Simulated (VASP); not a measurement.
## Zn3Sn: equation of state with PBE

The system is Zn3Sn.

```
CELL_PARAMETERS angstrom
-2.07237 2.07237 4.36531
2.07237 -2.07237 4.36531
2.07237 2.07237 -4.36531
ATOMIC_POSITIONS crystal
Sn 0.00000 0.00000 0.00000
Zn 0.50000 0.50000 0.00000
Zn 0.25000 0.75000 0.50000
Zn 0.75000 0.25000 0.50000
```

The cell comes from a database or a generator and needn't be the stable form of this composition.

| Quantity | Value |
| --- | --- |
| Program | VASP 6.6.1 |
| Task | equation of state |
| Functional | PBE |
| Potentials or basis | VASP PAW PBE potentials, release 64 (Sn_d, Zn) |
| Cutoff | 520 eV |
| k mesh | 9 × 9 × 9 |
| Occupations | fermi-dirac, width 0.05 eV |
| Spin | no spin polarisation |
| Further INCAR settings | ALGO = Normal; EDIFF = 1e-07; NBANDS = 33 |

* Equilibrium volume: 18.68 Å³/atom
* Bulk modulus at fixed shape and positions: 54 GPa
* Pressure derivative of the bulk modulus: 6.3

Energy against volume, from the lowest point:
| volume (Å³/atom) | energy (meV/atom) |
| --- | --- |
| 17.623 | 11.52 |
| 17.998 | 4.55 |
| 18.373 | 0.84 |
| 18.748 | 0.00 |
| 19.123 | 1.62 |
| 19.498 | 5.36 |
| 19.873 | 10.93 |

All runs of the series together: 15 min on 1 thread of AMD EPYC 9R45 96-Core Processor (Zen 5), on a shared host.

Caveat: the cell was scaled at fixed shape and fractional positions, which overstates the stiffness of a crystal with free parameters, most of all of layers and chains.
